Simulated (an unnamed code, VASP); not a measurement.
# Mg2Ge: VASP beside the unnamed code, part 2 of 2

Aim: how closely do two programs agree when they are given the same cell, functional and k mesh? The cell is taken from a series of runs on this material, whose earlier steps may have relaxed, scaled, displaced or heated it; both programs get it as it stands.

VASP 6.6.1 and the unnamed code.

So far: Set-up; the unnamed code: single point, PBE0.

## Step 3: VASP: single point, PBE0

Level of this step: PBE0; plane waves and PAW (Mg, Ge_d) (VASP).

The same cell, functional and mesh now go to VASP, with its own data sets.

Lines of VASP's logs that name or quote its potential files are left out.

The run reads the wave functions of an earlier VASP run, which isn't shown here.

Input file INCAR:

```
SYSTEM = Mg2Ge
PREC = Accurate
ENCUT = 410
EDIFF = 1E-06
NELM = 100
ISMEAR = 0
SIGMA = 0.01
LREAL = .FALSE.
ALGO = Normal
LHFCALC = .TRUE.
AEXX = 0.25
GGA = PE
LASPH = .TRUE.
NBANDS = 15
PRECFOCK = Fast
LORBIT = 11
LWAVE = .FALSE.
LCHARG = .FALSE.
KPAR = 8
ISIF = 2
```

Input file POSCAR:

```
Mg2Ge
1.0
    0.0000000000      3.1890000000      3.1890000000
    3.1890000000      0.0000000000      3.1890000000
    3.1890000000      3.1890000000      0.0000000000
Mg Ge
2 1
Direct
    0.2500000000      0.2500000000      0.2500000000
    0.7500000000      0.7500000000      0.7500000000
    0.0000000000      0.0000000000      0.0000000000
```

Input file KPOINTS:

```
Automatic mesh
0
Gamma
4 4 4
0 0 0
```

Potentials, in the order of the species: Mg and Ge_d (PBE family, release 64).

Started as:

```console
> mpirun -np 8 vasp_std
```

Numbers of over 12 decimals in the logs are rounded to 6 here.

Output:

```text
[banner, memory and clock lines left out]
running    8 mpi-ranks, on    1 nodes
 distrk:  each k-point on    1 cores,    8 groups
 distr:  one band on    1 cores,    1 groups

 POSCAR found type information on POSCAR MgGe
 POSCAR found :  2 types and       3 ions
|                                                                             |
|           W    W    AA    RRRRR   N    N  II  N    N   GGGG   !!!           |
|           W    W   A  A   R    R  NN   N  II  NN   N  G    G  !!!           |
|           W    W  A    A  R    R  N N  N  II  N N  N  G       !!!           |
|           W WW W  AAAAAA  RRRRR   N  N N  II  N  N N  G  GGG   !            |
|           WW  WW  A    A  R   R   N   NN  II  N   NN  G    G                |
|           W    W  A    A  R    R  N    N  II  N    N   GGGG   !!!           |
|                                                                             |
|     For optimal performance we recommend to set                             |
|       NCORE = 2 up to number-of-cores-per-socket                            |
|     NCORE specifies how many cores store one orbital (NPAR=cpu/NCORE).      |
|     This setting can greatly improve the performance of VASP for DFT.       |
|     The default, NCORE=1 might be grossly inefficient on modern             |
|     multi-core architectures or massively parallel machines. Do your        |
|     Unfortunately you need to use the default for GW and RPA                |
|     calculations (for HF NCORE is supported but not extensively tested      |
|     yet).                                                                   |
|                                                                             |

 LDA part: xc-table for (Slater+PW92), standard interpolation
 found WAVECAR, reading the header
 POSCAR, INCAR and KPOINTS ok, starting setup
 FFT: planning ... GRIDC
 FFT: planning ... GRID_SOFT
 FFT: planning ... GRID
 reading WAVECAR
 the WAVECAR file was read successfully
 initial charge from wavefunction
 entering main loop
       N       E                     dE             d eps       ncg     rms          rms(c)
DAV:   1    -0.976548838299E+01   -0.97655E+01   -0.57507E-01   304   0.105E+01    0.663E-01
DAV:   2    -0.976538239741E+01    0.10599E-03   -0.22657E-02   318   0.206E+00    0.476E-01
DAV:   3    -0.976434961223E+01    0.10328E-02   -0.38809E-03   318   0.995E-01    0.321E-01
DAV:   4    -0.976427135907E+01    0.78253E-04   -0.36640E-04   325   0.293E-01    0.203E-01
DAV:   5    -0.976423614815E+01    0.35211E-04   -0.24417E-05   303   0.606E-02    0.124E-01
DAV:   6    -0.976421935666E+01    0.16791E-04   -0.52853E-06   261   0.199E-02    0.746E-02
DAV:   7    -0.976421232053E+01    0.70361E-05   -0.21336E-06   282   0.107E-02    0.442E-02
DAV:   8    -0.976420911377E+01    0.32068E-05   -0.49799E-07   155   0.617E-03    0.263E-02
DAV:   9    -0.976420753381E+01    0.15800E-05   -0.20667E-07   141   0.411E-03    0.155E-02
DAV:  10    -0.976420676233E+01    0.77148E-06   -0.67792E-08   141   0.223E-03
   1 F= -.97642068E+01 E0= -.97642068E+01  d E =-.126577E-11
```

Hardware: 8 MPI ranks of Intel Xeon Platinum 8488C (Sapphire Rapids), shared host.

From OUTCAR (step 3):

```text
ion  position               nearest neighbor table
   1  0.250  0.250  0.250-   3 2.76   3 2.76   3 2.76   3 2.76   2 3.19   2 3.19   2 3.19   2 3.19
                             2 3.19   2 3.19
   2  0.750  0.750  0.750-   3 2.76   3 2.76   3 2.76   3 2.76   1 3.19   1 3.19   1 3.19   1 3.19
                             1 3.19   1 3.19
   3  0.000  0.000  0.000-   2 2.76   2 2.76   2 2.76   1 2.76   2 2.76   1 2.76   1 2.76   1 2.76

  LATTYP: Found a face centered cubic cell.
 ALAT       =     6.3780000000

 Subroutine GETGRP returns: Found 48 space group operations
 (whereof 48 operations were pure point group operations)

The static configuration has the point symmetry O_h .

 Found      8 irreducible k-points:

   k-points           NKPTS =      8   k-points in BZ     NKDIM =     64   number of bands    NBANDS=     15

   dimension x,y,z NGX =    30 NGY =   30 NGZ =   30
   dimension x,y,z NGXF=    60 NGYF=   60 NGZF=   60

   ENCUT  =  410.0 eV  30.13 Ry    5.49 a.u.   7.45  7.45  7.45*2*pi/ulx,y,z

   NELECT =      18.0000    total number of electrons

 k-points in reciprocal lattice and weights: Automatic mesh
   0.00000000  0.00000000  0.00000000       0.016
   0.25000000  0.00000000  0.00000000       0.125
   0.50000000  0.00000000  0.00000000       0.062
   0.25000000  0.25000000  0.00000000       0.094
   0.50000000  0.25000000  0.00000000       0.375
  -0.25000000  0.25000000  0.00000000       0.188
   0.50000000  0.50000000  0.00000000       0.047
  -0.25000000  0.50000000  0.25000000       0.094

  exchange ACFDT corr.  =         0.00000000  see jH, gK, PRB 81, 115126

 average (electrostatic) potential at core
       1 -33.7815       2 -33.7815       3 -67.1248

 E-fermi :   2.9888

 k-point     1 :       0.0000    0.0000    0.0000
  band No.  band energies     occupation
    ...
      5     -23.7920      2.00000
      6      -7.9717      2.00000
      7       2.9450      2.00000
      8       2.9450      2.00000
      9       2.9450      2.00000
     10       5.3629      0.00000
     11       7.0171      0.00000
     12       7.0171      0.00000
     13       7.0171      0.00000
     14      10.5136      0.00000
    ...

 k-point     2 :       0.2500    0.0000    0.0000
  band No.  band energies     occupation
    ...
      5     -23.7918      2.00000
      6      -7.4058      2.00000
      7      -0.3589      2.00000
      8       2.4542      2.00000
      9       2.4542      2.00000
     10       5.6424      0.00000
     11       7.4898      0.00000
     12       7.4899      0.00000
     13       9.2032      0.00000
     14       9.6496      0.00000
    ...

 k-point     3 :       0.5000    0.0000    0.0000
  band No.  band energies     occupation
    ...
      5     -23.7915      2.00000
      6      -6.5340      2.00000
      7      -2.5339      2.00000
      8       2.1185      2.00000
      9       2.1186      2.00000
     10       5.2282      0.00000
     11       6.9443      0.00000
     12       6.9443      0.00000
     13       9.1748      0.00000
     14      12.6825      0.00000
    ...

  Total       -0.1685773     -0.1685773     -0.1685773     -0.0000000     -0.0000000      0.0000000
  in kB       -4.1640513     -4.1640513     -4.1640513     -0.0000000     -0.0000000      0.0000000
  external PRESSURE =      -4.1640513 kB  Pullay stress =       0.0000000 kB

  energy-cutoff  :      410.00
  volume of cell :       64.86
      direct lattice vectors                 reciprocal lattice vectors
     0.000000000  3.189000000  3.189000000    -0.156788962  0.156788962  0.156788962
     3.189000000  0.000000000  3.189000000     0.156788962 -0.156788962  0.156788962
     3.189000000  3.189000000  0.000000000     0.156788962  0.156788962 -0.156788962

 POSITION                                       TOTAL-FORCE (eV/Angst)
 -----------------------------------------------------------------------------------
      1.59450      1.59450      1.59450        -0.000000     -0.000000     -0.000000
      4.78350      4.78350      4.78350         0.000000      0.000000      0.000000
      0.00000      0.00000      0.00000         0.000000     -0.000000      0.000000
 -----------------------------------------------------------------------------------
    total drift:                                0.000000      0.000000      0.000000

  FREE ENERGIE OF THE ION-ELECTRON SYSTEM (eV)
  ---------------------------------------------------
  free  energy   TOTEN  =        -9.7642067623 eV

  energy  without entropy=       -9.7642067623  energy(sigma->0) =       -9.76420676

 total charge
# of ion       s       p       d       tot
------------------------------------------
    1        0.170   0.143   0.025   0.338
    2        0.170   0.143   0.025   0.338
    3        1.087   1.438   9.958  12.483
--------------------------------------------------
tot          1.428   1.724  10.007  13.159

[... 3 further parts left out ...]
```

The run ends at a pressure of -0.42 GPa.

## Step 4: Differences

Known differences besides the potentials themselves: exact exchange at q = 0 is treated differently, which shows on coarse meshes; VASP keeps PBE cores, the unnamed code makes them for the functional; fixed occupations in the unnamed code, narrow Gaussian smearing in VASP; the data sets hold 34 valence electrons in the unnamed code (on its PAW soft_1 files) and 18 in VASP; the cutoff is 420 eV in the unnamed code and 410 eV in VASP; VASP takes a coarser grid for exact exchange (PRECFOCK = Fast). Total energies have different zeros and are not compared.

The two programs side by side:

```
              quantity  unnamed  VASP  difference
gap on the k mesh (eV)   1.148  1.189      -0.041
```

A gap on the mesh is an upper bound, since the band edges may lie between its points.

## Step 5: Results

```yaml
difference_in_gap_on_the_k_mesh_single_point_pbe0: -0.041 eV
```

In words: The difference in gap on the k mesh is -0.041 eV (single point, PBE0), within the 0.08 eV picked in this series as the mark of a large difference. The data sets hold unlike numbers of valence electrons (34 in the unnamed code and 18 in VASP), so part of the differences may come from the potentials. How closely two codes agree says nothing of how well the functional describes the real material.

[Lines on the potential files, build, host, timing and source positions are cut from VASP's logs without a mark.]

[Logs are printed without paths, hosts, clocks, repeated set-up lines and the standing remarks that a program may print on its own settings, such as how far it seeks lower states.]

[Hosts, paths, dates, database ids (printed as entryN), source tags and the programs' standing remarks are cut or masked in the printed files.]

[VASP runs that did not converge can be left out without a line of their own.]
